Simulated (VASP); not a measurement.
# HS2NO4F2 (P2_1) in VASP: electric field gradients with PBE

Aim: the electric field gradients of HS2NO4F2 with PBE.

Everything below comes from runs of VASP 6.6.1. Logs are shortened: lines on timing, memory, paths and dates and some standing lists are left out, and cuts for length are marked.

## 1. The cell of the first run

Symmetry: P2_1, No. 4, monoclinic system. Conventional cell: a = 5.297 Å, b = 7.978 Å, c = 6.926 Å, α = 90.00°, β = 100.36°, γ = 90.00°. Within 1.4 Å of H (site symmetry 1) lie 1 N at 1.03 Å. S (site symmetry 1) has 2 O at 1.42 Å and 1 F at 1.58 Å and 1 N at 1.65 Å within 1.9 Å. Within 1.9 Å of S (site symmetry 1) lie 2 O at 1.42 Å and 1 F at 1.58 Å and 1 N at 1.67 Å. N (site symmetry 1) has 1 H at 1.03 Å within 1.4 Å. Within 1.9 Å of O (site symmetry 1) lie 1 S at 1.42 Å. Within 1.9 Å of O (site symmetry 1) lie 1 S at 1.42 Å. Within 1.9 Å of O (site symmetry 1) lie 1 S at 1.42 Å. Within 1.9 Å of O (site symmetry 1) lie 1 S at 1.42 Å.

## 2. Electric field gradients, PBE

Contents of INCAR:

```
SYSTEM = HS2NO4F2
ALGO = Fast
EDIFF = 1E-8
ENCUT = 520
GGA = PE
ISIF = 2
ISMEAR = -1
LASPH = .TRUE.
LCHARG = .FALSE.
LEFG = .TRUE.
LREAL = Auto
LWAVE = .FALSE.
NBANDS = 72
NELM = 100
PREC = Accurate
SIGMA = 0.02
```

Contents of KPOINTS:

```
k-points
0
G
  5 3 4
  0 0 0
```

Contents of POSCAR:

```
HS2NO4F2
1.0
    5.2968020000      0.0000000000      0.0000000000
    0.0000000000      7.9784170000      0.0000000000
   -1.2460630000      0.0000000000      6.8133490000
H S N O F
2 4 2 8 4
Direct
    0.0413930000      0.0043570000      0.7798800000
    0.9586070000      0.5043570000      0.2201200000
    0.6764280000      0.9323140000      0.8951560000
    0.3235720000      0.4323140000      0.1048440000
    0.7710140000      0.2096920000      0.6334130000
    0.2289860000      0.7096920000      0.3665870000
    0.8469190000      0.0283510000      0.7514320000
    0.1530810000      0.5283510000      0.2485680000
    0.7976100000      0.7760630000      0.9489500000
    0.2023900000      0.2760630000      0.0510500000
    0.4111560000      0.9495380000      0.8135180000
    0.5888440000      0.4495380000      0.1864820000
    0.6370510000      0.3188650000      0.7418740000
    0.3629490000      0.8188650000      0.2581260000
    0.9906080000      0.2561710000      0.5548290000
    0.0093920000      0.7561710000      0.4451710000
    0.7265680000      0.0468650000      0.0850770000
    0.2734320000      0.5468650000      0.9149230000
    0.5639320000      0.1409830000      0.4573730000
    0.4360680000      0.6409830000      0.5426270000
```

Potentials or basis: VASP PAW PBE potentials, release 64 (H, S, N, O, F).

The run is started by

```sh
cat potpaw_PBE.64/H/POTCAR potpaw_PBE.64/S/POTCAR potpaw_PBE.64/N/POTCAR potpaw_PBE.64/O/POTCAR potpaw_PBE.64/F/POTCAR > POTCAR
mpirun -np 1 vasp_std > vasp.out
```

OUTCAR:

```text
SYSTEM = HS2NO4F2
   EDIFF = 1E-8
   ENCUT = 520
   GGA = PE
   ISIF = 2
   ISMEAR = -1
   LASPH = .TRUE.
   LREAL = Auto
   NELM = 100
   PREC = Accurate

 ion  position               nearest neighbor table
   1  0.041  0.004  0.780-   7 1.03
   2  0.959  0.504  0.220-   8 1.03
   3  0.676  0.932  0.895-   9 1.42  11 1.42  17 1.58   7 1.65
   4  0.324  0.432  0.105-  10 1.42  12 1.42  18 1.58   8 1.65
   5  0.771  0.210  0.633-  15 1.42  13 1.42  19 1.58   7 1.67
   6  0.229  0.710  0.367-  16 1.42  14 1.42  20 1.58   8 1.67
   7  0.847  0.028  0.751-   1 1.03   3 1.65   5 1.67
   8  0.153  0.528  0.249-   2 1.03   4 1.65   6 1.67
   9  0.798  0.776  0.949-   3 1.42
  10  0.202  0.276  0.051-   4 1.42
  11  0.411  0.950  0.814-   3 1.42
  12  0.589  0.450  0.186-   4 1.42
  13  0.637  0.319  0.742-   5 1.42
  14  0.363  0.819  0.258-   6 1.42
  15  0.991  0.256  0.555-   5 1.42
  16  0.009  0.756  0.445-   6 1.42
  17  0.727  0.047  0.085-   3 1.58
  18  0.273  0.547  0.915-   4 1.58
  19  0.564  0.141  0.457-   5 1.58
  20  0.436  0.641  0.543-   6 1.58

  LATTYP: Found a simple monoclinic cell.
 ALAT       =     5.2968020000
 B/A-ratio  =     1.5062705761
 C/A-ratio  =     1.3076485188
 COS(beta)  =    -0.1799016868

  Lattice vectors:

 A1 = (   5.2968020000,   0.0000000000,   0.0000000000)
 A2 = (   0.0000000000,   7.9784170000,   0.0000000000)
 A3 = (  -1.2460630000,   0.0000000000,   6.8133490000)

Analysis of symmetry for initial positions (statically):
=====================================================================
 Subroutine PRICEL returns:
 Original cell was already a primitive cell.

 Routine SETGRP: Setting up the symmetry group for a
 simple monoclinic supercell.

 Subroutine GETGRP returns: Found  2 space group operations
 (whereof  1 operations were pure point group operations)
 out of a pool of  4 trial point group operations.

The static configuration has the point symmetry C_1 .
 The point group associated with its full space group is C_2 .

Analysis of symmetry for dynamics (positions and initial velocities):
=====================================================================
 Subroutine PRICEL returns:
 Original cell was already a primitive cell.

 Routine SETGRP: Setting up the symmetry group for a
 simple monoclinic supercell.

 Subroutine GETGRP returns: Found  2 space group operations
 (whereof  1 operations were pure point group operations)
 out of a pool of  4 trial point group operations.

The dynamic configuration has the point symmetry C_1 .
 The point group associated with its full space group is C_2 .

 Subroutine INISYM returns: Found  2 space group operations
 (whereof  1 operations are pure point group operations),
 and found     1 'primitive' translations

----------------------------------------------------------------------------------------

                                     Primitive cell

  volume of cell :     287.9328

  direct lattice vectors                    reciprocal lattice vectors
     5.296802000  0.000000000  0.000000000     0.188793162  0.000000000  0.034527539
     0.000000000  7.978417000  0.000000000     0.000000000  0.125338147  0.000000000
    -1.246063000  0.000000000  6.813349000     0.000000000  0.000000000  0.146770700

  length of vectors
     5.296802000  7.978417000  6.926355289     0.191924488  0.125338147  0.146770700

  position of ions in fractional coordinates (direct lattice)
     0.041393000  0.004357000  0.779880000
     0.958607000  0.504357000  0.220120000
     0.676428000  0.932314000  0.895156000
     0.323572000  0.432314000  0.104844000
     0.771014000  0.209692000  0.633413000
     0.228986000  0.709692000  0.366587000
[... 12 lines left out ...]
     0.563932000  0.140983000  0.457373000
     0.436068000  0.640983000  0.542627000

  ion indices of the primitive-cell ions
   primitive index   ion index
[... 92 lines left out ...]
   NSW    =      0    number of steps for IOM
   IBRION =     -1    ionic relax: 0-MD 1-quasi-New 2-CG
   NFREE  =      0    steps in history (QN), initial steepest desc. (CG)
   ISIF   =      2    stress and relaxation
   ISYM   =      2    0-nonsym 1-usesym 2-fastsym
   POTIM  = 0.5000    time-step for ionic-motion
   TEBEG  =    0.0;   TEEND  =   0.0 temperature during run
   PSTRESS=    0.0 pullay stress
   NELECT =     112.0000    total number of electrons
   NUPDOWN=      -1.0000    fix difference up-down
   EMIN   =  10.00;   EMAX   =-10.00  energy-range for DOS
   EFERMI =   0.00;   METHOD = LEGACY
   ISMEAR =    -1;   SIGMA  =   0.02  broadening in eV -4-tet -1-fermi 0-gaus
   EFERMI_NEDOS =   21; number of points for ismear=-14 and -15
   IALGO  =     68    algorithm
   IMIX   =      4    mixing-type and parameters
     AMIX     =   0.40;   BMIX     =  1.00
     AMIX_MAG =   1.60;   BMIX_MAG =  1.00
  volume/ion in A,a.u.               =      14.40        97.15
  Fermi-wavevector in a.u.,A,eV,Ry     =   1.195044  2.258305 19.430882  1.428130
  Thomas-Fermi vector in A             =   2.331019
   LORBIT       =      0    0 simple, 1 ext, 2 COOP (PROOUT), +10 PAW based schemes
   GGA     = PE    functional components
   LHFCALC =     F    Hartree Fock is set to
   AEXX    =    0.0000 exact exchange contribution
   IVDW    =     0    specifies the selected vdW correction
   LEPSILON=     F    determine dielectric tensor
   LRPA    =     F    only Hartree local field effects (RPA)
 non-spin polarized calculation
 RMM-DIIS sequential band-by-band and
  energy-cutoff  :      520.00
  volume of cell :      287.93
 maximum number of plane-waves:      7779
   NGX = 19   NGY = 29   NGZ = 25

 number of electron     112.0000009 magnetization

 Free energy of the ion-electron system (eV)
  ---------------------------------------------------
  ext. energy  EPLUGINS =         0.00000000
  ---------------------------------------------------
  free energy    TOTEN  =      -108.33857249 eV

  energy without entropy =     -108.33857249  energy(sigma->0) =     -108.33857249

 E-fermi :  -1.5296     XC(G=0):  -8.0412

 val. band max:       -1.9961746008   @ k =   0.4000   0.0000  -0.0000
 cond. band min:       3.8202293348   @ k =   0.0000   0.0000   0.0000
 fundamental gap:      5.8164039355
 Fermi energy:        -1.5296268917

 k-point     1 :       0.0000    0.0000    0.0000
  band No.  band energies     occupation
      1     -26.4306      2.00000
      2     -26.3945      2.00000
      3     -26.2675      2.00000
      4     -26.2633      2.00000
      5     -23.0836      2.00000
      6     -23.0697      2.00000
[... 1551 lines left out ...]
     67       7.0999      0.00000
     68       7.3000      0.00000
 [bands above 68 left out]

------------------------ aborting loop because EDIFF is reached ----------------------------------------

  FORCE on cell =-STRESS in cart. coord.  units (eV):
  Direction    XX          YY          ZZ          XY          YZ          ZX
  --------------------------------------------------------------------------------------
  -------------------------------------------------------------------------------------
  Total        0.5783558      0.3804488      0.7395748      0.0000000      0.0000000     -0.2136207
  in kB        3.2182113      2.1169751      4.1153007      0.0000000      0.0000000     -1.1886742
  external PRESSURE =       3.1501624 kB  Pullay stress =       0.0000000 kB

 VOLUME and BASIS-vectors are now :
 -----------------------------------------------------------------------------
  energy-cutoff  :      520.00
  volume of cell :      287.93
      direct lattice vectors                 reciprocal lattice vectors
     5.296802000  0.000000000  0.000000000     0.188793162  0.000000000  0.034527539
     0.000000000  7.978417000  0.000000000     0.000000000  0.125338147  0.000000000
    -1.246063000  0.000000000  6.813349000     0.000000000  0.000000000  0.146770700

 POSITION                                       TOTAL-FORCE (eV/Angst)
 -----------------------------------------------------------------------------------
     -0.75253      0.03476      5.31359         0.022955     -0.088407     -0.048554
      4.80327      4.02397      1.49975        -0.022955     -0.088407      0.048554
      2.46748      7.43839      6.09901         0.112763      0.048683      0.044981
      1.58325      3.44918      0.71434        -0.112763      0.048683     -0.044981
      3.29464      1.67301      4.31566        -0.102252     -0.136183      0.065614
      0.75610      5.66222      2.49769         0.102252     -0.136183     -0.065614
[... 12 lines left out ...]
      2.41712      1.12482      3.11624        -0.008999     -0.017388      0.065290
      1.63362      5.11403      3.69711         0.008999     -0.017388     -0.065290
 -----------------------------------------------------------------------------------
    total drift:                                0.000001     -0.003795     -0.000002

  FREE ENERGIE OF THE ION-ELECTRON SYSTEM (eV)
  ---------------------------------------------------
  free  energy   TOTEN  =      -108.3385724928 eV

  energy  without entropy=     -108.3385724927  energy(sigma->0) =     -108.33857249

 Electric field gradients (V/A^2)
---------------------------------------------------------------------
 ion       V_xx      V_yy      V_zz      V_xy      V_xz      V_yz
---------------------------------------------------------------------
   1      27.306   -13.137   -14.169    -7.754     7.541    -4.735
   2      27.306   -13.137   -14.169     7.754     7.541     4.735
   3     -44.487   -11.949    56.436    38.226   -35.854    46.670
   4     -44.487   -11.949    56.436   -38.226   -35.854   -46.670
   5     -48.103    20.441    27.662    24.611    76.761    -4.737
   6     -48.103    20.441    27.662   -24.611    76.761     4.737
[... 12 lines left out ...]
  19     -17.621   -76.806    94.428    73.618   159.576    86.914
  20     -17.621   -76.806    94.428   -73.618   159.576   -86.914
---------------------------------------------------------------------

 Electric field gradients after diagonalization (V/A^2)
 (convention: |V_zz| > |V_xx| > |V_yy|)
----------------------------------------------------------------------
 ion       V_xx      V_yy      V_zz     asymmetry (V_yy - V_xx)/ V_zz
----------------------------------------------------------------------
   1     -18.422   -11.869    30.291       0.216
   2     -18.422   -11.869    30.291       0.216
   3      82.151     9.090   -91.241       0.801
   4      82.151     9.090   -91.241       0.801
   5      76.890    23.481  -100.371       0.532
   6      76.890    23.481  -100.371       0.532
[... 12 lines left out ...]
  19    -135.311  -111.981   247.292       0.094
  20    -135.311  -111.981   247.292       0.094
----------------------------------------------------------------------

           NMR quadrupolar parameters

 Cq : quadrupolar parameter    Cq=e*Q*V_zz/h
 eta: asymmetry parameters     (V_yy - V_xx)/ V_zz
 Q  : nuclear electric quadrupole moment in mb (millibarn)
----------------------------------------------------------------------
 ion       Cq(MHz)       eta       Q (mb)
----------------------------------------------------------------------
   1       0.073       0.216       1.000
   2       0.073       0.216       1.000
   3      -0.221       0.801       1.000
   4      -0.221       0.801       1.000
   5      -0.243       0.532       1.000
   6      -0.243       0.532       1.000
[... 12 lines left out ...]
  19       0.598       0.094       1.000
  20       0.598       0.094       1.000
----------------------------------------------------------------------
```

Wall time 7.3 min (1 thread of AMD EPYC 9R45 (Zen 5), shared host); peak memory 0.5 GiB.

What came out:

```
Free energy                             : -108.3386 eV
Pressure                                : 0.3 GPa
Largest force                           : 0.183 eV/Å
Band gap on the k mesh                  : 5.82 eV (least direct gap 5.88 eV)
Largest electric field gradient by atom : H +30.3; S -91.2, -100.4 (each value once); N -110.9; O +116.0, +120.8, +114.1, +113.9 (each value once); F +248.0, +247.3 (each value once) V/Å²
```

Forces on the atoms (eV/Å):
```
H    0.023 -0.088 -0.049
H   -0.023 -0.088  0.049
S    0.113  0.049  0.045
S   -0.113  0.049 -0.045
S   -0.102 -0.136  0.066
S    0.102 -0.136 -0.066
N    0.009  0.076  0.049
N   -0.009  0.076 -0.049
O    0.006  0.041 -0.005
O   -0.006  0.041  0.005
O   -0.065  0.076 -0.078
O    0.065  0.076  0.078
O   -0.039 -0.025  0.030
O    0.039 -0.025 -0.030
O    0.148  0.030 -0.044
O   -0.148  0.030  0.044
F   -0.003 -0.004 -0.021
F    0.003 -0.004  0.021
F   -0.009 -0.017  0.065
F    0.009 -0.017 -0.065
```

Stress tensor (GPa, compression positive):
```
 0.32  0.00 -0.12
 0.00  0.21  0.00
-0.12  0.00  0.41
```

Electric field gradients, principal values (V/Å²):
```tsv
atom	least	middle	greatest (by size)
1 H	-11.869	-18.422	30.291
2 H	-11.869	-18.422	30.291
3 S	9.090	82.151	-91.241
4 S	9.090	82.151	-91.241
5 S	23.481	76.890	-100.371
6 S	23.481	76.890	-100.371
7 N	30.164	80.743	-110.906
8 N	30.164	80.743	-110.906
9 O	-54.479	-61.488	115.967
10 O	-54.479	-61.488	115.967
11 O	-58.656	-62.181	120.838
12 O	-58.656	-62.181	120.838
13 O	-55.829	-58.262	114.091
14 O	-55.829	-58.262	114.091
15 O	-45.808	-68.140	113.948
16 O	-45.808	-68.140	113.948
17 F	-117.736	-130.220	247.956
18 F	-117.736	-130.220	247.956
19 F	-111.981	-135.311	247.292
20 F	-111.981	-135.311	247.292
```

Caveat: this functional lacks dispersion, which holds the molecules together, so the pressure and a relaxed volume are unreliable; without QUAD_EFG the Cq values of the log hold for a quadrupole moment of 1 mb, not for the nuclei.
